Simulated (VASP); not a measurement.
# MgZn2Sb2 (P-3m1) in VASP: single point with PBEsol

Aim: the single point of MgZn2Sb2 with PBEsol.

All numbers are computed with VASP 6.6.1; they aren't measurements. Logs are shortened: lines on timing, memory, paths and dates and some standing lists are left out, and cuts for length are marked.

## Step 1: The cell of the first run

The structure is trigonal, space group P-3m1 (No. 164). Conventional cell: a = 4.337 Å, b = 4.337 Å, c = 7.221 Å, α = 90.00°, β = 90.00°, γ = 120.00°. Within 4.0 Å of Mg (site symmetry -3m) lie 6 Sb at 3.04 Å and 6 Zn at 3.72 Å. Zn (site symmetry 3m) has 4 Sb at 2.71 to 2.75 Å and 3 Zn at 3.04 Å and 3 Mg at 3.72 Å within 3.8 Å. Sb (site symmetry 3m) has 4 Zn at 2.71 to 2.75 Å and 3 Mg at 3.04 Å within 3.6 Å.

## Step 2: Single point, PBEsol

Input file INCAR:

```
  ALGO = Normal
  EDIFF = 1E-6
  ENCUT = 600
  GGA = PS
  GGA_COMPAT = False
  ISIF = 2
  ISMEAR = -1
  LASPH = True
  LCHARG = False
  LREAL = False
  LWAVE = False
  NBANDS = 26
  NELM = 120
  PREC = Accurate
  SIGMA = 0.02
```

Input file KPOINTS:

```
k-points
0
Gamma
  6 6 4
```

Input file POSCAR:

```
MgZn2Sb2
1.0
    4.3368030000      0.0000000000      0.0000000000
   -2.1684015000      3.7557815692      0.0000000000
    0.0000000000      0.0000000000      7.2209970000
Mg Zn Sb
1 2 2
Direct
    0.0000000000      0.0000000000      0.0000000000
    0.3333333333      0.6666666667      0.6194560000
    0.6666666667      0.3333333333      0.3805440000
    0.3333333333      0.6666666667      0.2381090000
    0.6666666667      0.3333333333      0.7618910000
```

Potentials or basis: VASP PAW PBE potentials, release 64 (Mg, Zn, Sb).

The run is started by

```sh
cat potpaw_PBE.64/Mg/POTCAR potpaw_PBE.64/Zn/POTCAR potpaw_PBE.64/Sb/POTCAR > POTCAR
mpirun -np 1 vasp_std > vasp.out
```

OUTCAR:

```text
EDIFF = 1E-6
   ENCUT = 600
   GGA = PS
   ISIF = 2
   ISMEAR = -1
   LASPH = True
   LREAL = False
   NELM = 120
   PREC = Accurate

 ion  position               nearest neighbor table
   1  0.000  0.000  0.000-   4 3.04   5 3.04   4 3.04   5 3.04   5 3.04   4 3.04
   2  0.333  0.667  0.619-   5 2.71   5 2.71   5 2.71   4 2.75   3 3.04   3 3.04   3 3.04
   3  0.667  0.333  0.381-   4 2.71   4 2.71   4 2.71   5 2.75   2 3.04   2 3.04   2 3.04
   4  0.333  0.667  0.238-   3 2.71   3 2.71   3 2.71   2 2.75   1 3.04   1 3.04   1 3.04
   5  0.667  0.333  0.762-   2 2.71   2 2.71   2 2.71   3 2.75   1 3.04   1 3.04   1 3.04

  LATTYP: Found a hexagonal cell.
 ALAT       =     4.3368030000
 C/A-ratio  =     1.6650507298

  Lattice vectors:

 A1 = (   4.3368030000,   0.0000000000,   0.0000000000)
 A2 = (  -2.1684015000,   3.7557815692,   0.0000000000)
 A3 = (   0.0000000000,   0.0000000000,   7.2209970000)

Analysis of symmetry for initial positions (statically):
=====================================================================
 Subroutine PRICEL returns:
 Original cell was already a primitive cell.

 Routine SETGRP: Setting up the symmetry group for a
 hexagonal supercell.

 Subroutine GETGRP returns: Found 12 space group operations
 (whereof 12 operations were pure point group operations)
 out of a pool of 24 trial point group operations.

The static configuration has the point symmetry D_3d.

Analysis of symmetry for dynamics (positions and initial velocities):
=====================================================================
 Subroutine PRICEL returns:
 Original cell was already a primitive cell.

 Routine SETGRP: Setting up the symmetry group for a
 hexagonal supercell.

 Subroutine GETGRP returns: Found 12 space group operations
 (whereof 12 operations were pure point group operations)
 out of a pool of 24 trial point group operations.

The dynamic configuration has the point symmetry D_3d.

 Subroutine INISYM returns: Found 12 space group operations
 (whereof 12 operations are pure point group operations),
 and found     1 'primitive' translations

----------------------------------------------------------------------------------------

                                     Primitive cell

  volume of cell :     117.6162

  direct lattice vectors                    reciprocal lattice vectors
     4.336803000  0.000000000  0.000000000     0.230584603  0.133128083  0.000000000
    -2.168401500  3.755781569  0.000000000     0.000000000  0.266256166  0.000000000
     0.000000000  0.000000000  7.220997000     0.000000000  0.000000000  0.138485032

  length of vectors
     4.336803000  4.336803000  7.220997000     0.266256166  0.266256166  0.138485032

  position of ions in fractional coordinates (direct lattice)
     0.000000000  0.000000000  0.000000000
     0.333333333  0.666666667  0.619456000
     0.666666667  0.333333333  0.380544000
     0.333333333  0.666666667  0.238109000
     0.666666667  0.333333333  0.761891000

  ion indices of the primitive-cell ions
   primitive index   ion index
                 1           1
                 2           2
                 3           3
                 4           4
                 5           5

----------------------------------------------------------------------------------------

 KPOINTS: k-points

Automatic generation of k-mesh.
 Grid dimensions read from file:
 generate k-points for:    6    6    4

 Generating k-lattice:

  Cartesian coordinates                     Fractional coordinates (reciprocal lattice)
     0.038430767  0.022188014  0.000000000     0.166666667 -0.000000000  0.000000000
     0.000000000  0.044376028  0.000000000     0.000000000  0.166666667  0.000000000
     0.000000000  0.000000000  0.034621258     0.000000000  0.000000000  0.250000000

  Length of vectors
     0.044376028  0.044376028  0.034621258

  Shift w.r.t. Gamma in fractional coordinates (k-lattice)
     0.000000000  0.000000000  0.000000000

 Subroutine IBZKPT returns following result:
 ===========================================

 Found     24 irreducible k-points:

 Following reciprocal coordinates:
            Coordinates               Weight
  0.000000  0.000000  0.000000      1.000000
  0.166667  0.000000  0.000000      6.000000
  0.333333  0.000000  0.000000      6.000000
  0.500000  0.000000  0.000000      3.000000
  0.166667  0.166667  0.000000      6.000000
  0.333333  0.166667  0.000000     12.000000
[... 16 lines left out ...]
  0.333333  0.166667  0.500000     12.000000
  0.333333  0.333333  0.500000      2.000000
   k-points           NKPTS =     24   k-points in BZ     NKDIM =     24   number of bands    NBANDS=     26
   number of dos      NEDOS =    301   number of ions     NIONS =      5
   total plane-waves  NPLWV =  77760
   dimension x,y,z NGX =    36 NGY =   36 NGZ =   60
   dimension x,y,z NGXF=    72 NGYF=   72 NGZF=  120
   ions per type =               1   2   2
   NGX,Y,Z   is equivalent  to a cutoff of  13.80, 13.80, 13.81 a.u.
   NGXF,Y,Z  is equivalent  to a cutoff of  27.60, 27.60, 27.63 a.u.
 SYSTEM =  unknown system
   PREC   = accura    normal or accurate (medium, high low for compatibility)
   ISTART =      0    job   : 0-new  1-cont  2-samecut
   ICHARG =      2    charge: 1-file 2-atom 10-const
   ISPIN  =      1    spin polarized calculation?
   LNONCOLLINEAR =      F non collinear calculations
   LSORBIT =      F    spin-orbit coupling
   LASPH  =      T    aspherical Exc in radial PAW
   ENCUT  =  600.0 eV  44.10 Ry    6.64 a.u.   8.66  8.66 14.42*2*pi/ulx,y,z
   NELM   =    120;   NELMIN=  2; NELMDL= -5     # of ELM steps
   EDIFF  = 0.1E-05   stopping-criterion for ELM
   LREAL  =      F    real-space projection
   EDIFFG = 0.1E-04   stopping-criterion for IOM
   NSW    =      0    number of steps for IOM
   IBRION =     -1    ionic relax: 0-MD 1-quasi-New 2-CG
   NFREE  =      0    steps in history (QN), initial steepest desc. (CG)
   ISIF   =      2    stress and relaxation
   ISYM   =      2    0-nonsym 1-usesym 2-fastsym
   POTIM  = 0.5000    time-step for ionic-motion
   TEBEG  =    0.0;   TEEND  =   0.0 temperature during run
   PSTRESS=    0.0 pullay stress
   NELECT =      36.0000    total number of electrons
   NUPDOWN=      -1.0000    fix difference up-down
   EMIN   =  10.00;   EMAX   =-10.00  energy-range for DOS
   EFERMI =   0.00;   METHOD = LEGACY
   ISMEAR =    -1;   SIGMA  =   0.02  broadening in eV -4-tet -1-fermi 0-gaus
   EFERMI_NEDOS =   21; number of points for ismear=-14 and -15
   IALGO  =     38    algorithm
   IMIX   =      4    mixing-type and parameters
     AMIX     =   0.40;   BMIX     =  1.00
     AMIX_MAG =   1.60;   BMIX_MAG =  1.00
  volume/ion in A,a.u.               =      23.52       158.74
  Fermi-wavevector in a.u.,A,eV,Ry     =   1.103282  2.084901 16.561441  1.217232
  Thomas-Fermi vector in A             =   2.239738
   LORBIT       =      0    0 simple, 1 ext, 2 COOP (PROOUT), +10 PAW based schemes
   GGA     = PS    functional components
   LHFCALC =     F    Hartree Fock is set to
   AEXX    =    0.0000 exact exchange contribution
   IVDW    =     0    specifies the selected vdW correction
   LEPSILON=     F    determine dielectric tensor
   LRPA    =     F    only Hartree local field effects (RPA)
 non-spin polarized calculation
  energy-cutoff  :      600.00
  volume of cell :      117.62
 maximum number of plane-waves:      3948
 NGX is ok and might be reduce to    36
   NGX = 17   NGY = 17   NGZ = 29

 number of electron      36.0000021 magnetization

 Free energy of the ion-electron system (eV)
  ---------------------------------------------------
  ext. energy  EPLUGINS =         0.00000000
  ---------------------------------------------------
  free energy    TOTEN  =       -14.52946645 eV

  energy without entropy =      -14.52753092  energy(sigma->0) =      -14.52849868

 E-fermi :   4.6082     XC(G=0):  -9.7557

 val. band max:        4.6042605931   @ k =   0.0000   0.0000   0.5000
 cond. band min:       4.7083724251   @ k =   0.3333   0.3333   0.0000
 fundamental gap:      0.1041118319
 Fermi energy:         4.6082066580

 k-point     1 :       0.0000    0.0000    0.0000
  band No.  band energies     occupation
      1      -6.5856      2.00000
      2      -5.2695      2.00000
      3      -2.9780      2.00000
      4      -2.9780      2.00000
      5      -2.9505      2.00000
      6      -2.9505      2.00000
[... 18 lines left out ...]
     25       8.5286      0.00000
     26       9.4542      0.00000

 k-point     2 :       0.1667    0.0000    0.0000
  band No.  band energies     occupation
      1      -6.3600      2.00000
      2      -5.1355      2.00000
      3      -2.9850      2.00000
      4      -2.9604      2.00000
      5      -2.9398      2.00000
      6      -2.9278      2.00000
[... 18 lines left out ...]
     25       9.0577      0.00000
     26       9.7765      0.00000

 k-point     3 :       0.3333    0.0000    0.0000
  band No.  band energies     occupation
      1      -5.7722      2.00000
      2      -4.8848      2.00000
      3      -2.9641      2.00000
      4      -2.9201      2.00000
      5      -2.8844      2.00000
      6      -2.8773      2.00000
[... 18 lines left out ...]
     25      11.0351      0.00000
     26      11.0594      0.00000

 k-point     4 :       0.5000    0.0000    0.0000
  band No.  band energies     occupation
      1      -5.3038      2.00000
      2      -4.8479      2.00000
      3      -2.9063      2.00000
      4      -2.9024      2.00000
      5      -2.8755      2.00000
      6      -2.8393      2.00000
[... 18 lines left out ...]
     25      10.1722      0.00000
     26      10.9985      0.00000
[... 496 lines left out ...]
      1      -5.6032      2.00000
      2      -5.3839      2.00000
      3      -2.9974      2.00000
      4      -2.9659      2.00000
      5      -2.9022      2.00000
      6      -2.8981      2.00000
[... 18 lines left out ...]
     25       9.3870      0.00000
     26       9.8483      0.00000

 k-point    23 :       0.3333    0.1667    0.5000
  band No.  band energies     occupation
      1      -5.1350      2.00000
      2      -5.0007      2.00000
      3      -2.9435      2.00000
      4      -2.9157      2.00000
      5      -2.8733      2.00000
      6      -2.8464      2.00000
[... 18 lines left out ...]
     25      10.7716      0.00000
     26      11.0343      0.00000

 k-point    24 :       0.3333    0.3333    0.5000
  band No.  band energies     occupation
      1      -4.9167      2.00000
      2      -4.9167      2.00000
      3      -2.9179      2.00000
      4      -2.8655      2.00000
      5      -2.8655      2.00000
      6      -2.8514      2.00000
[... 18 lines left out ...]
     25      10.8257      0.00000
     26      10.9139      0.00000

------------------------ aborting loop because EDIFF is reached ----------------------------------------

  FORCE on cell =-STRESS in cart. coord.  units (eV):
  Direction    XX          YY          ZZ          XY          YZ          ZX
  --------------------------------------------------------------------------------------
  -------------------------------------------------------------------------------------
  Total       -0.8195032     -0.8195032     -0.3698764     -0.0000000      0.0000000     -0.0000000
  in kB      -11.1633376    -11.1633376     -5.0384856     -0.0000000      0.0000000     -0.0000000
  external PRESSURE =      -9.1217203 kB  Pullay stress =       0.0000000 kB

 VOLUME and BASIS-vectors are now :
 -----------------------------------------------------------------------------
  energy-cutoff  :      600.00
  volume of cell :      117.62
      direct lattice vectors                 reciprocal lattice vectors
     4.336803000  0.000000000  0.000000000     0.230584603  0.133128083  0.000000000
    -2.168401500  3.755781569  0.000000000     0.000000000  0.266256166  0.000000000
     0.000000000  0.000000000  7.220997000     0.000000000  0.000000000  0.138485032

 POSITION                                       TOTAL-FORCE (eV/Angst)
 -----------------------------------------------------------------------------------
      0.00000      0.00000      0.00000        -0.000000     -0.000000      0.000000
     -0.00000      2.50385      4.47309         0.000000     -0.000000     -0.026054
      2.16840      1.25193      2.74791         0.000000      0.000000      0.026054
     -0.00000      2.50385      1.71938         0.000000     -0.000000     -0.107502
      2.16840      1.25193      5.50161        -0.000000      0.000000      0.107502
 -----------------------------------------------------------------------------------
    total drift:                               -0.000000      0.000000     -0.000000

  FREE ENERGIE OF THE ION-ELECTRON SYSTEM (eV)
  ---------------------------------------------------
  free  energy   TOTEN  =       -14.5294664461 eV

  energy  without entropy=      -14.5275309219  energy(sigma->0) =      -14.52849868
```

Run time: 36 s. Hardware: 1 thread of Intel Xeon Platinum 8559C (Emerald Rapids), shared host; peak memory 0.32 GiB.

Results:

```yaml
Free_energy: -14.5295 eV
Pressure: -0.9 GPa
Largest_force: 0.108 eV/Å
Band_gap_on_the_k_mesh: zero (bands 18 and 19 overlap by 0.56 eV)
```

Forces on the atoms (eV/Å):
```
Mg   0.000  0.000  0.000
Zn   0.000  0.000 -0.026
Zn   0.000  0.000  0.026
Sb   0.000  0.000 -0.108
Sb   0.000  0.000  0.108
```

Caveat: the PAW data sets were made with another functional, which shifts forces and pressure a little; spin-orbit coupling is left out, which moves the levels of the heavy elements.
